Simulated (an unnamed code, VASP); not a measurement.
## Mg2Ge: VASP beside the unnamed code

Aim: how closely do two programs agree when they are given the same cell, functional and k mesh? The cell is taken from a series of runs on this material, whose earlier steps may have relaxed, scaled, displaced or heated it; both programs get it as it stands.

Method: plane waves, with VASP 6.6.1 beside it; PBE0, in the unnamed code.

## Step 1: Set-up

The structure is cubic, space group Fm-3m (No. 225). Conventional cell: a = 6.378 Å, b = 6.378 Å, c = 6.378 Å, α = 90.00°, β = 90.00°, γ = 90.00°. Nearest to Mg lie 4 Ge at 2.76 Å. Ge has 8 Mg at 2.76 Å nearest. Farther neighbours are not listed.

## Step 2: unnamed code: single point, PBE0

The unnamed code runs on its PAW soft_1 files.

A single point takes one fixed geometry, so differences don't come from the geometry; what else differs is listed under the comparison.

Input file input.yaml:

```yaml
crystal:
  lattice:
    - [0.0, 3.189, 3.189]
    - [3.189, 0.0, 3.189]
    - [3.189, 3.189, 0.0]
  atoms:
    - { symbol: Mg, position: [0.25, 0.25, 0.25] }
    - { symbol: Mg, position: [0.75, 0.75, 0.75] }
    - { symbol: Ge, position: [0.0, 0.0, 0.0] }
kpoints:
  mp_grid: { grid: [4, 4, 4] }
  band_path:
    path:
      - [0.0, 0.0, 0.0]
      - [0.5, 0.0, 0.5]
      - [0.625, 0.25, 0.625]
      - [0.375, 0.375, 0.75]
      - [0.5, 0.5, 0.5]
      - [0.5, 0.25, 0.75]
    npoints: 1
hamiltonian:
  xc: pbe0
  pseudopotentials: { kind: paw, paw: { folder: soft_1 } }
scf:
  occupations: { method: fixed }
  n_extra_bands: 5
output:
  eigenvalues: true
```

Started as:

```console
> dft run input.yaml --threads 24 --pin off --max-ram 82944MiB --backend cuda --events-out ev --progress --plain --runs-dir out --devices 1 --max-vram 78GiB
```

Numbers of over 12 decimals in the logs are rounded to 6 here.

Output:

```text
scf.n_extra_bands = 5 over 17 filled bands (N_el = 34.0): the run solves 22 bands
GPUs: using 1 of 1 available (devices: 1).
Engine: dft, aarch64-unknown-linux-gnu
Pseudopotentials: kind: paw
Pseudopotential: Mg, paw, valence charge 10, recommended cutoff 420 eV (normal), soft_1/Mg.paw
Pseudopotential: Ge, paw, valence charge 14, recommended cutoff 420 eV (normal), soft_1/Ge.paw
Functional definition: PBE0
  parameter a = 0.25
  parameter kappa = 0.804
  parameter beta = 0.066725
  exchange = (1 - a)*pbe_x(kappa = kappa, mu = beta*pi^2/3) + a*exact_x
  correlation = pbe_c(beta = beta)
davidson cushion auto → on  (no smearing: the cushion is to keep the highest requested band from converging to the state above it; pin scf.eigensolver.cushion to override)
device memory: the entry about to start is reckoned to put 2.5 GiB on a device that reports 177.3 GiB free (of which the cap on the GPU budget leaves the run 78.0 GiB)
GPU FFT provider: cuFFT
GPU libraries: cuBLAS 13.8.1, cuFFT 12.4.0, cuSOLVER 12.3.2
GPU matrix products: emulated (plane waves: as basis.precision tells), large ones in fixed point in workspaces of 1.00 GiB
Crystal: 3 atoms, lattice volume = 64.862 Å³
Basis set: ecut = 420 eV, 1243 PW (Γ)
Bands: 22, of which v1, the nominal top of the filled ones, is band 17 counted from 1 (16 counted from 0)
Symmetry: 48 space group operations
Space group: Fm-3m (ITA 225), of the structure as read, at distance tolerance 4.0e-5 Å
k-points: 8 of 64
Non-local potential: Mg, projectors of the file, l = 0: 3, l = 1: 2, l = 2: 1
Non-local potential: Ge, projectors of the file, l = 0: 2, l = 1: 2, l = 2: 3, l = 3: 1
PAW form: soft (Blöchl's): semilocal exchange-correlation on the pseudo side does not see the compensation charge
PAW frozen core: Mg, regenerated for the run's functional, and the local potential with it (the file was generated under x = pbe(κ = 0.804, μ = 0.219515), c = pbe(β = 0.066725))
PAW frozen core: Ge, regenerated for the run's functional, and the local potential with it (the file was generated under x = pbe(κ = 0.804, μ = 0.219515), c = pbe(β = 0.066725))
PAW one-centre angular grid: Mg, 110 points (default); XC on 64 Gauss nodes
PAW one-centre angular grid: Ge, 590 points (default); XC on 64 Gauss nodes
Initial density: superposition of atomic densities (chi_scale 0.1, normalization cell, long waves kept (reshape's long-wave potential 0.00 eV rms))
Initial wavefunctions: pseudopotential atomic-orbital guess
GPU buffer pool allocated for 32768 grid points (all kernels)
GPU transforms: local potential and band sums: pruned to the plane-wave sphere, on 30×32×32
Functional: x = pbe(κ = 0.804, μ = 0.219515), c = pbe(β = 0.066725), warm-up for x = 0.75 pbe(κ = 0.804, μ = 0.219515) + 0.25 exact, c = pbe(β = 0.066725)
SCF iter   1: F=—  HF=-8143.260383 eV  |F-HF|=—  |Δ(HF+E_count)|=         —  Δρ=3.43e-2  dr2=6.34e-1  ethr=1.00e-1  ⟨swp⟩=7.0  Hψ=562  notcnv=0
preconditioner: auto → none  [insulator: Δε(μ)=0.254 eV  Ē_g=8.105 eV  n_scr=14 (ndim 8)  ℏωp=13.0 eV  f_vac=0.000]
SCF iter   2: F=—  HF=-8143.212704 eV  |F-HF|=—  |Δ(HF+E_count)|=   4.77e-2  Δρ=1.41e-2  dr2=9.75e-2  ethr=1.87e-3  ⟨swp⟩=3.9  Hψ=495  notcnv=0  defer=1
iter 3 solved again at ethr=2.09e-5 eV; its pass at ethr=2.87e-4 eV (dr2=7.12e-3 eV) is discarded
SCF iter   3: F=—  HF=-8143.238634 eV  |F-HF|=—  |Δ(HF+E_count)|=   2.59e-2  Δρ=3.78e-3  dr2=7.23e-3  ethr=2.09e-5  ⟨swp⟩=2.6  Hψ=851  notcnv=0
SCF iter   4: F=—  HF=-8143.237773 eV  |F-HF|=—  |Δ(HF+E_count)|=   8.62e-4  Δρ=1.46e-3  dr2=6.59e-4  ethr=2.09e-5  ⟨swp⟩=4.5  Hψ=546  notcnv=0  defer=2
SCF iter   5: F=—  HF=-8143.238157 eV  |F-HF|=—  |Δ(HF+E_count)|=   3.85e-4  Δρ=3.20e-4  dr2=4.20e-5  ethr=1.94e-6  ⟨swp⟩=3.2  Hψ=492  notcnv=0  defer=1
SCF iter   6: F=-8143.238143 eV  HF=-8143.238144 eV  |F-HF|=1.74e-7  |Δ(HF+E_count)|=   1.38e-5  Δρ=2.54e-5  dr2=2.83e-7  ethr=1.23e-7  ⟨swp⟩=3.0  Hψ=492  notcnv=0
SCF 1 stopped early in 6 iterations: F = -8143.238143 eV  dr2 = 2.83e-7
  greatest PAW one-centre occupation: 1.000 electrons in one spin orbital (limit 2), on the Mg atom at site 1 (counted from 0), in its partial waves of l = 0
device memory: the entry about to start is reckoned to put 3.2 GiB on a device that reports 177.5 GiB free (of which the cap on the GPU budget leaves the run 78.0 GiB)
GPU FFT provider: cuFFT
GPU libraries: cuBLAS 13.8.1, cuFFT 12.4.0, cuSOLVER 12.3.2
GPU matrix products: emulated (plane waves: as basis.precision tells), large ones in fixed point in workspaces of 1.00 GiB
Initial density: handed on by an earlier stage of this run
Initial wavefunctions: those handed on with the density
GPU buffer pool allocated for 32768 grid points (all kernels)
GPU transforms: local potential and band sums: pruned to the plane-wave sphere, on 30×32×32
Functional: x = 0.75 pbe(κ = 0.804, μ = 0.219515) + 0.25 exact, c = pbe(β = 0.066725)
Exchange kernel: α = 0.2500, full range, Wigner–Seitz truncation, v(0) = 8954.2212 eV·Å³, q-mesh 4×4×4, nearest image of the exchange supercell L = 18.04 Å, pair-density grid 18×18×18, without the augmentation charges, whose exchange is taken in its separable form by FFT convolution over the k-point mesh (sized by the pseudopotential files, 25×25×25 at the most), smooth part of the exact exchange by density-matrix convolution in up to 1.54 GiB of GPU memory as planned if the GPU has room (build and FFT work areas not counted)
Frozen-core exchange: fock
SCF iter   1: F=—  HF=-8145.128531 eV  |F-HF|=—  |Δ(HF+E_count)|=         —  Δρ=6.09e-3  dr2=1.08e-2  ethr=8.31e-9  ⟨swp⟩=8.5  Hψ=1073  notcnv=0
preconditioner: auto → none  [insulator: Δε(μ)=1.132 eV  Ē_g=9.830 eV  n_scr=14 (ndim 8)  ℏωp=13.0 eV  f_vac=0.031]
SCF iter   2: F=—  HF=-8145.117170 eV  |F-HF|=—  |Δ(HF+E_count)|=   1.14e-2  Δρ=9.12e-4  dr2=1.28e-3  ethr=8.31e-9  ⟨swp⟩=5.6  Hψ=846  notcnv=0
SCF iter   3: F=—  HF=-8145.125412 eV  |F-HF|=—  |Δ(HF+E_count)|=   8.24e-3  Δρ=8.14e-4  dr2=1.85e-4  ethr=8.31e-9  ⟨swp⟩=5.6  Hψ=817  notcnv=0
SCF iter   4: F=—  HF=-8145.125321 eV  |F-HF|=—  |Δ(HF+E_count)|=   9.11e-5  Δρ=1.03e-4  dr2=2.69e-5  ethr=8.31e-9  ⟨swp⟩=4.0  Hψ=645  notcnv=0
SCF iter   5: F=-8145.125468 eV  HF=-8145.125469 eV  |F-HF|=5.84e-7  |Δ(HF+E_count)|=   1.48e-4  Δρ=6.84e-5  dr2=2.92e-6  ethr=8.31e-9  ⟨swp⟩=4.1  Hψ=573  notcnv=0
SCF 2 stopped early in 5 iterations: F = -8145.125468 eV  dr2 = 2.92e-6
hybrid outer 1: dexx = +9.614e-3 eV, tail = 7.39e-5 eV
GPU FFT provider: cuFFT
GPU libraries: cuBLAS 13.8.1, cuFFT 12.4.0, cuSOLVER 12.3.2
GPU matrix products: emulated (plane waves: as basis.precision tells), large ones in fixed point in workspaces of 1.00 GiB
GPU buffer pool allocated for 32768 grid points (all kernels)
GPU transforms: local potential and band sums: pruned to the plane-wave sphere, on 30×32×32
Exchange kernel: α = 0.2500, full range, Wigner–Seitz truncation, v(0) = 8954.2212 eV·Å³, q-mesh 4×4×4, nearest image of the exchange supercell L = 18.04 Å, pair-density grid 18×18×18, without the augmentation charges, whose exchange is taken in its separable form by FFT convolution over the k-point mesh (sized by the pseudopotential files, 25×25×25 at the most), smooth part of the exact exchange by density-matrix convolution in up to 1.54 GiB of GPU memory as planned if the GPU has room (build and FFT work areas not counted)
Frozen-core exchange: fock
SCF iter   1: F=—  HF=-8145.125511 eV  |F-HF|=—  |Δ(HF+E_count)|=         —  Δρ=6.02e-5  dr2=2.02e-6  ethr=1.09e-6  ⟨swp⟩=2.2  Hψ=394  notcnv=0
preconditioner: auto → none  [insulator: Δε(μ)=1.148 eV  Ē_g=9.829 eV  n_scr=14 (ndim 8)  ℏωp=13.0 eV  f_vac=0.032]
iter 2 solved again at ethr=1.84e-10 eV; its pass at ethr=5.55e-9 eV (dr2=6.24e-8 eV) is discarded
SCF iter   2: F=—  HF=-8145.125511 eV  |F-HF|=—  |Δ(HF+E_count)|=   8.49e-7  Δρ=1.36e-5  dr2=1.62e-7  ethr=1.84e-10  ⟨swp⟩=2.4  Hψ=972  notcnv=0
SCF iter   3: F=-8145.125511 eV  HF=-8145.125511 eV  |F-HF|=1.02e-8  |Δ(HF+E_count)|=   6.11e-7  Δρ=6.16e-6  dr2=2.14e-8  ethr=1.84e-10  ⟨swp⟩=4.0  Hψ=561  notcnv=0
SCF 3 converged in 3 iterations: F = -8145.125511 eV  dr2 = 2.14e-8
hybrid outer 2: dexx = +6.360e-7 eV, tail = 9.12e-8 eV, Δε = 5.23e-3 eV (about 3.56e-4 eV left of the loop's levels)
device memory: the entry about to start is reckoned to put 0.4 GiB on a device that reports 182.4 GiB free (of which the cap on the GPU budget leaves the run 78.0 GiB)
NSCF: frozen V_eff on 6 k-points
hybrid SCF converged: 2 outer / 8 inner (+6 warm-up), last move |dexx| = 6.36e-7 eV, tail = 9.12e-8 eV
Stability not checked: this state was not tested for a lower state beside it, because the functional holds exact exchange (a hybrid, or Hartree-Fock), whose exchange loop this test does not read (fock_operator; see scf.lower_state_search)
Free energy (F): -8145.125511 eV
Frozen-core exchange: fock
Harris-Foulkes:  -8145.125511 eV  (|F-HF|=1.02e-8)
Internal energy: -8145.125511 eV  (E = F + TS)
E sigma→0 (E₀):  -8145.125511 eV
Fermi energy:    6.308183 eV
--- Per-component energies (eV) ---
  E_band       = -971.381679
  E_kinetic    = 232.876648
  E_local      = -5705.129976  (includes V_loc(G=0)·N_el)
  E_nonlocal   = 606.165710
  E_hartree    = 2265.806963
  E_xc         = -96.410828
  E_vxc        = -103.523387  (∫ρ·V_xc dr)
  E_exx        = -170.958013  (= α·E_x^exact, valence–valence)
  E_paw        = -2474.472940  (= ΣΔE_a)
  E_vpaw       = -191.471072  (= ΣTr[D̂ρ^β])
  E_aug_tail   = -0.000317  (compensation charges beyond the density's cutoff)
  E_ewald      = -2802.530551
  E_core_change = -0.472207  (= ΣΔE_core)
  E_smearing   = -0.000000  (= −TS)
  E_closure    = -0.000000  (closes the sum)
  Σ components = -8145.125511   (vs F -8145.125511, Δ=0.00e0)
--- Band table (eV; the first three rows and the last of 8) ---
  k-point 0: bands = [... 13 lower, -4.6216, 6.3082, 6.3082, 6.3082, 8.6928, 10.3573, 10.3573, 10.3573, ... 1 higher]
  k-point 1: bands = [... 13 lower, -4.0545, 2.9972, 5.8209, 5.8209, 8.9869, 10.8294, 10.8294, 12.5454, ... 1 higher]
  k-point 2: bands = [... 13 lower, -3.1804, 0.8196, 5.4814, 5.4814, 8.5752, 10.2802, 10.2802, 12.5194, ... 1 higher]
  k-point 7: bands = [... 13 lower, -2.6016, 2.1913, 2.1913, 3.3122, 10.2613, 11.4318, 11.4735, 11.4735, ... 1 higher]
```

Run time: 3.5 s. Hardware: 1 × NVIDIA GB200 (shared by up to 2 runs) with 24 threads of Arm Neoverse V2, shared host; peak memory 1.2 GiB.

(Part 1 of 2 ends here.)

[Lines on the potential files, build, host, timing and source positions are cut from VASP's logs without a mark.]

[Logs are printed without paths, hosts, clocks, repeated set-up lines and the standing remarks that a program may print on its own settings, such as how far it seeks lower states.]

[Hosts, paths, dates, database ids (printed as entryN), source tags and the programs' standing remarks are cut or masked in the printed files.]

[VASP runs that did not converge can be left out without a line of their own.]
